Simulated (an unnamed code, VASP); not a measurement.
**HfS2: VASP beside the unnamed code**

Aim: how closely do two programs agree when they are given the same cell, functional and k mesh?

Main program and level: unnamed code; plane waves, with VASP 6.6.1 beside it; band structure at HSE06.

### Step 1. The structure

Symmetry: P-3m1, No. 164, trigonal system. The conventional cell has a = 3.635 Å, b = 3.635 Å, c = 5.837 Å, α = 90.00°, β = 90.00°, γ = 120.00°. Nearest to Hf lie 6 S at 2.51 Å. Nearest to S lie 3 Hf at 2.51 Å. Farther neighbours and most contacts between anions are not listed.

### Step 2. The unnamed code: band structure, HSE06

The unnamed code runs on its default PAW (the set named soft_2) files.

Levels along a path test the potential and the projectors away from the mesh points.

input.yaml

```yaml
crystal:
  lattice:
    - [3.6349998516, 0.0, 0.0]
    - [-1.8174999258, 3.1480022142, 0.0]
    - [0.0, 0.0, 5.837]
  atoms:
    - { symbol: Hf, position: [0.0, 0.0, 0.0] }
    - { symbol: S, position: [0.3333333333, 0.6666666667, 0.23604795] }
    - { symbol: S, position: [0.6666666667, 0.3333333333, 0.76395205] }
hamiltonian:
  xc: { exchange: pbe, correlation: pbe, exx: { coeff: 0.25, omega: 0.2 } }
  pseudopotentials: { kind: paw }
kpoints:
  mp_grid: { grid: [5, 5, 3] }
  band_path:
    path:
      - [0.0, 0.0, 0.0]
      - [0.11111, 0.0, 0.0]
      - [0.44444, 0.0, 0.0]
      - [0.38889, 0.22222, 0.0]
      - [0.18519, 0.18519, 0.0]
      - [0.0, 0.0, 0.11111]
      - [0.0, 0.0, 0.5]
      - [0.44444, 0.0, 0.5]
      - [0.5, 0.0, 0.5]
      - [0.38889, 0.22222, 0.5]
      - [0.18519, 0.18519, 0.5]
      - [0.5, 0.0, 0.38889]
      - [0.33333, 0.33333, 0.0]
      - [0.33333, 0.33333, 0.5]
    npoints: 1
scf:
  occupations: { method: gaussian, width: 0.03 }
  n_extra_bands: 7
output:
  forces: true
  stress: true
  eigenvalues: true
```

On the command line:

```
$ dft run input.yaml --threads 4 --pin off --max-ram 9216MiB --backend cpu --events-out ev --progress --plain --runs-dir out
```

Numbers of over 12 decimals in the logs are rounded to 6 here.

The program printed:

```text
Warning: output.stress: scf.convergence.dr2_threshold = 1e-7 eV (the SCF's general default) is looser than the 3e-10 eV advised for a printed stress (1e-10 eV for each atom of the cell: 3). What an SCF threshold leaves in a stress goes as its square root, and in the free energy as the threshold itself, and one threshold admits the most on a small cell: [figures from the program's tests cut] Set scf.convergence.dr2_threshold to 3e-10 eV or tighter. The threshold is an SCF's pass mark: one that does not reach it within its budget of iterations ends unconverged, or closes short of it on a stop that the run arms, and scf.convergence.dr2_threshold's page says what that costs each kind of run
Warning: output.stress: scf.exx.energy_threshold = 1e-6 eV is looser than the 3e-8 eV advised for a stress under a hybrid functional (1e-8 eV for each atom of the cell: 3). Every SCF of the exchange loop can meet its threshold on dr2 while the loop round them stops early: no threshold on dr2 bounds what that leaves in the stress. Set scf.exx.energy_threshold to 3e-8 eV or tighter. The threshold is the loop's pass mark: a loop that does not reach it within its budget of cycles ends unconverged, and scf.exx.energy_threshold's page has the law
scf.n_extra_bands = 7 over 19 filled bands (N_el = 38.0): the run solves 26 bands
Engine: dft, aarch64-unknown-linux-gnu
Pseudopotentials: kind: paw
Pseudopotential: Hf, paw, valence charge 26, recommended cutoff 420 eV (normal), Hf.paw
Pseudopotential: S, paw, valence charge 6, recommended cutoff 420 eV (normal), S.paw
Functional definition: unnamed
  parameter a_1 = 0.25
  parameter omega_1 = 0.2/angstrom
  exchange = pbe_x + (-a_1)*pbe_x_sr(omega_1) + a_1*exact_x_sr(omega_1)
  correlation = pbe_c
Crystal: 3 atoms, lattice volume = 66.793 Å³
Basis set: ecut = 420 eV, 1315 PW (Γ), exchange–correlation on 50×50×80 points (8 copies of the dense FFT grid, shifted against one another)
Bands: 26, of which v1, the nominal top of the filled ones, is band 19 counted from 1 (18 counted from 0)
Symmetry: 12 space group operations
Space group: P-3m1 (ITA 164), of the structure as read, at distance tolerance 4.1e-5 Å
k-points: 12 of 75
Non-local potential: Hf, projectors of the file, l = 0: 3, l = 1: 2, l = 2: 2, l = 3: 3
Non-local potential: S, projectors of the file, l = 0: 2, l = 1: 2, l = 2: 2
PAW form: soft (Blöchl's): semilocal exchange-correlation on the pseudo side does not see the compensation charge
PAW frozen core: Hf, regenerated for the run's functional, and the local potential with it (the file was generated under x = pbe(κ = 0.804, μ = 0.219515), c = pbe(β = 0.066725))
PAW frozen core: S, regenerated for the run's functional, and the local potential with it (the file was generated under x = pbe(κ = 0.804, μ = 0.219515), c = pbe(β = 0.066725))
PAW one-centre angular grid: Hf, 590 points (default); XC on 64 Gauss nodes
PAW one-centre angular grid: S, 110 points (default); XC on 64 Gauss nodes
Initial density: superposition of atomic densities (neutral atoms: chi_scale 0, normalization atom), corrected by the library's trained network
Initial wavefunctions: pseudopotential atomic-orbital guess
Functional: x = pbe(κ = 0.804, μ = 0.219515), c = pbe(β = 0.066725), warm-up for x = pbe(κ = 0.804, μ = 0.219515) + 0.25 (exact − pbe) at short range (hse, ω = 0.2 Å⁻¹), c = pbe(β = 0.066725)
SCF iter   1: F=—  HF=-17530.080181 eV  |F-HF|=—  |Δ(HF+E_count)|=         —  Δρ=1.66e-3  dr2=1.25e-3  ethr=1.77e-3  ⟨swp⟩=9.4  Hψ=1365  notcnv=0
preconditioner: auto → none  [insulator: Δε(μ)=1.257 eV  Ē_g=13.361 eV  σ=0.030 eV  W_gap=1.00  n_scr=22 (ndim 8)  ℏωp=24.9 eV  f_vac=0.089  D(μ)=0.00/eV (n_scr^D=0)]
SCF iter   2: F=—  HF=-17530.079990 eV  |F-HF|=—  |Δ(HF+E_count)|=   1.91e-4  Δρ=8.51e-4  dr2=8.55e-4  ethr=3.29e-6  ⟨swp⟩=4.7  Hψ=1115  notcnv=0  defer=4
SCF iter   3: F=—  HF=-17530.079910 eV  |F-HF|=—  |Δ(HF+E_count)|=   8.01e-5  Δρ=5.76e-4  dr2=1.68e-4  ethr=2.25e-6  ⟨swp⟩=3.1  Hψ=642  notcnv=0  defer=1
SCF iter   4: F=-17530.080086 eV  HF=-17530.080062 eV  |F-HF|=2.31e-5  |Δ(HF+E_count)|=   1.53e-4  Δρ=2.27e-4  dr2=2.01e-5  ethr=4.42e-7  ⟨swp⟩=3.1  Hψ=629  notcnv=0  defer=1
SCF 1 stopped early in 4 iterations: F = -17530.080086 eV  dr2 = 2.01e-5
  greatest PAW one-centre occupation: 0.998 electrons in one spin orbital (limit 2), on the Hf atom at site 0 (counted from 0), in its partial waves of l = 0
Initial density: handed on by an earlier stage of this run
Initial wavefunctions: those handed on with the density
Functional: x = pbe(κ = 0.804, μ = 0.219515) + 0.25 (exact − pbe) at short range (hse, ω = 0.2 Å⁻¹), c = pbe(β = 0.066725)
Exchange kernel: α = 0.2500, screened, ω = 0.2000 Å⁻¹, Wigner–Seitz truncation, v(0) = 1122.1428 eV·Å³, q-mesh 5×5×3, nearest image of the exchange supercell L = 17.51 Å, pair-density grid 15×15×25, without the augmentation charges, whose exchange is taken in its separable form by FFT convolution over the k-point mesh (sized by the pseudopotential files, 24×24×40 at the most), smooth part of the exact exchange by density-matrix convolution
Frozen-core exchange: fock
SCF iter   1: F=—  HF=-17531.851262 eV  |F-HF|=—  |Δ(HF+E_count)|=         —  Δρ=6.35e-3  dr2=5.02e-2  ethr=5.30e-7  ⟨swp⟩=10.0  Hψ=1705  notcnv=0
[...]
SCF iter   7: F=—  HF=-17531.806657 eV  |F-HF|=—  |Δ(HF+E_count)|=   2.02e-4  Δρ=1.29e-4  dr2=2.54e-5  ethr=3.24e-8  ⟨swp⟩=4.6  Hψ=910  notcnv=0
iter 8 solved again at ethr=2.55e-10 eV; its pass at ethr=3.24e-8 eV (dr2=9.69e-8 eV) is discarded
SCF iter   8: F=-17531.806648 eV  HF=-17531.806648 eV  |F-HF|=1.44e-7  |Δ(HF+E_count)|=   9.16e-6  Δρ=2.13e-5  dr2=8.00e-7  ethr=2.55e-10  ⟨swp⟩=5.1  Hψ=1570  notcnv=0  defer=5
SCF 2 stopped early in 8 iterations: F = -17531.806648 eV  dr2 = 8.00e-7
  Residual-converged pass: ⟨swp⟩=2.7  Hψ=683  notcnv=0  max |occ|·‖R‖ = 6.6e-6 eV (tolerance 6.7e-6 eV)  dr2=7.99e-7  dr2_onsite=9.24e-8  max |Δocc| = 0.0e0
  greatest PAW one-centre occupation: 1.002 electrons in one spin orbital (limit 2), on the Hf atom at site 0 (counted from 0), in its partial waves of l = 0
hybrid outer 1: dexx = +1.525e-2 eV, tail = 1.13e-3 eV
Exchange kernel: α = 0.2500, screened, ω = 0.2000 Å⁻¹, Wigner–Seitz truncation, v(0) = 1122.1428 eV·Å³, q-mesh 5×5×3, nearest image of the exchange supercell L = 17.51 Å, pair-density grid 15×15×25, without the augmentation charges, whose exchange is taken in its separable form by FFT convolution over the k-point mesh (sized by the pseudopotential files, 24×24×40 at the most), smooth part of the exact exchange by density-matrix convolution
Frozen-core exchange: fock
SCF iter   1: F=—  HF=-17531.806400 eV  |F-HF|=—  |Δ(HF+E_count)|=         —  Δρ=9.84e-5  dr2=1.09e-5  ethr=1.49e-5  ⟨swp⟩=2.7  Hψ=633  notcnv=0
preconditioner: auto → none  [insulator: Δε(μ)=2.140 eV  Ē_g=16.215 eV  σ=0.030 eV  W_gap=1.00  n_scr=22 (ndim 8)  ℏωp=24.9 eV  f_vac=0.091  D(μ)=0.00/eV (n_scr^D=0)]
SCF iter   2: F=—  HF=-17531.806397 eV  |F-HF|=—  |Δ(HF+E_count)|=   2.13e-6  Δρ=2.96e-5  dr2=3.93e-7  ethr=2.76e-8  ⟨swp⟩=3.0  Hψ=622  notcnv=0
SCF iter   3: F=—  HF=-17531.806399 eV  |F-HF|=—  |Δ(HF+E_count)|=   1.32e-6  Δρ=8.58e-6  dr2=7.75e-8  ethr=6.28e-10  ⟨swp⟩=4.2  Hψ=954  notcnv=0  defer=1
SCF iter   4: F=—  HF=-17531.806399 eV  |F-HF|=—  |Δ(HF+E_count)|=   2.67e-8  Δρ=1.23e-6  dr2=2.27e-9  ethr=1.84e-10  ⟨swp⟩=3.0  Hψ=645  notcnv=0
SCF iter   5: F=-17531.806399 eV  HF=-17531.806399 eV  |F-HF|=6.18e-10  |Δ(HF+E_count)|=   1.81e-8  Δρ=1.14e-6  dr2=9.31e-10  ethr=1.38e-12  ⟨swp⟩=4.8  Hψ=1085  notcnv=0  defer=3
SCF 3 converged in 5 iterations: F = -17531.806399 eV  dr2 = 9.31e-10
  Residual-converged pass: ⟨swp⟩=2.1  Hψ=542  notcnv=0  max |occ|·‖R‖ = 5.1e-7 eV (tolerance 5.4e-7 eV)  dr2=9.31e-10  dr2_onsite=5.42e-11  max |Δocc| = 0.0e0
hybrid outer 2: dexx = +1.542e-6 eV, tail = 8.49e-8 eV, Δε = 6.29e-3 eV (about 2.36e-4 eV left of the loop's levels), ΔF = 1.39e-2 eV/Å (tail 2.47e-3)
Exchange kernel: α = 0.2500, screened, ω = 0.2000 Å⁻¹, Wigner–Seitz truncation, v(0) = 1122.1428 eV·Å³, q-mesh 5×5×3, nearest image of the exchange supercell L = 17.51 Å, pair-density grid 15×15×25, without the augmentation charges, whose exchange is taken in its separable form by FFT convolution over the k-point mesh (sized by the pseudopotential files, 24×24×40 at the most), smooth part of the exact exchange by density-matrix convolution
Frozen-core exchange: fock
SCF iter   1: F=—  HF=-17531.806399 eV  |F-HF|=—  |Δ(HF+E_count)|=         —  Δρ=2.90e-6  dr2=2.03e-9  ethr=1.12e-9  ⟨swp⟩=6.0  Hψ=731  notcnv=0
preconditioner: auto → none  [insulator: Δε(μ)=2.141 eV  Ē_g=16.215 eV  σ=0.030 eV  W_gap=1.00  n_scr=22 (ndim 8)  ℏωp=24.9 eV  f_vac=0.091  D(μ)=0.00/eV (n_scr^D=0)]
SCF iter   2: F=-17531.806399 eV  HF=-17531.806399 eV  |F-HF|=2.11e-10  |Δ(HF+E_count)|=  2.15e-10  Δρ=5.76e-7  dr2=4.26e-10  ethr=4.94e-12  ⟨swp⟩=4.0  Hψ=818  notcnv=0
SCF 4 converged in 2 iterations: F = -17531.806399 eV  dr2 = 4.26e-10
  Residual-converged pass: ⟨swp⟩=2.8  Hψ=551  notcnv=0  max |occ|·‖R‖ = 9.8e-7 eV (tolerance 1.0e-6 eV)  dr2=4.27e-10  dr2_onsite=7.46e-11  max |Δocc| = 0.0e0
hybrid outer 3: dexx = +1.062e-9 eV, tail = 1.22e-9 eV, Δε = 1.32e-4 eV (about 2.72e-5 eV left of the loop's levels), ΔF = 1.92e-5 eV/Å (tail 2.42e-4)
NSCF: frozen V_eff on 14 k-points
hybrid SCF converged: 3 outer / 15 inner (+4 warm-up), last move |dexx| = 1.06e-9 eV, tail = 1.22e-9 eV
Stability not checked: this state was not tested for a lower state beside it, because the functional holds exact exchange (a hybrid, or Hartree-Fock), whose exchange loop this test does not read (fock_operator; see scf.lower_state_search)
Free energy (F): -17531.806399 eV
Frozen-core exchange: fock
Harris-Foulkes:  -17531.806399 eV  (|F-HF|=2.11e-10)
Internal energy: -17531.806399 eV  (E = F + TS)
E sigma→0 (E₀):  -17531.806399 eV
Fermi energy:    9.597058 eV
--- Per-component energies (eV) ---
  E_band       = -299.575180
  E_kinetic    = 632.713437
  E_local      = -8247.214224  (includes V_loc(G=0)·N_el)
  E_nonlocal   = -1201.810385
  E_hartree    = 3805.441302
  E_xc         = -392.386576
  E_vxc        = -350.347490  (∫ρ·V_xc dr)
  E_exx        = -138.596420  (= α·E_x^exact, valence–valence)
  E_paw        = -8079.069049  (= ΣΔE_a)
  E_vpaw       = 1533.393512  (= ΣTr[D̂ρ^β])
  E_aug_tail   = 0.000002  (compensation charges beyond the density's cutoff)
  E_ewald      = -3911.850431
  E_core_change = 0.965945  (= ΣΔE_core)
  E_smearing   = -0.000000  (= −TS)
  E_closure    = 0.000000  (closes the sum)
  Σ components = -17531.806399   (vs F -17531.806399, Δ=0.00e0)
--- Forces (eV/Å), atoms counted from 1 ---
  atom   1  Hf    -0.00000000     0.00000000     0.00000000
  atom   2  S     -0.00000000    -0.00000000     0.70465518
  atom   3  S      0.00000000     0.00000000    -0.70465518
  max |Σ_I F_I| component: 1.11e-16 eV/Å
--- Stress (GPa, compression-positive) ---
        4.263321       0.000000      -0.000000
        0.000000       4.263321       0.000000
       -0.000000       0.000000       6.211931
  P = ⅓ Tr σ = 4.9129 GPa (49.129 kbar)
--- Band table (eV; the first three rows and the last of 12) ---
  k-point 0: bands = [... 15 lower, 5.1026, 8.3610, 8.3610, 8.5268, 11.3866, 11.3866, 12.3913, 15.2403, ... 3 higher]
  k-point 1: bands = [... 15 lower, 5.1299, 7.1996, 8.2697, 8.2697, 11.3511, 11.3511, 12.5886, 15.5254, ... 3 higher]
  k-point 2: bands = [... 15 lower, 5.3582, 6.1926, 7.5198, 8.3889, 11.2575, 12.4761, 12.9773, 14.7910, ... 3 higher]
  k-point 11: bands = [... 15 lower, 5.3262, 5.8615, 6.3719, 6.9481, 11.6550, 13.2319, 13.4637, 15.2596, ... 3 higher]
```

Wall time 33 s (4 threads of Arm Neoverse V2, shared host); peak memory 1 GiB.

In the SCF lines HF is the Harris–Foulkes energy and dr2 the Hartree energy of the density residual, in eV; the loop may stop once dr2 is under the threshold and the program's other checks hold. Hψ counts applications of the Hamiltonian.

(Continued in part 2 of 2.)

[Lines on the potential files, build, host, timing and source positions are cut from VASP's logs without a mark.]

[Logs are printed without paths, hosts, clocks, repeated set-up lines and the standing remarks that a program may print on its own settings, such as how far it seeks lower states.]

[Hosts, paths, dates, database ids (printed as entryN), source tags and the programs' standing remarks are cut or masked in the printed files.]
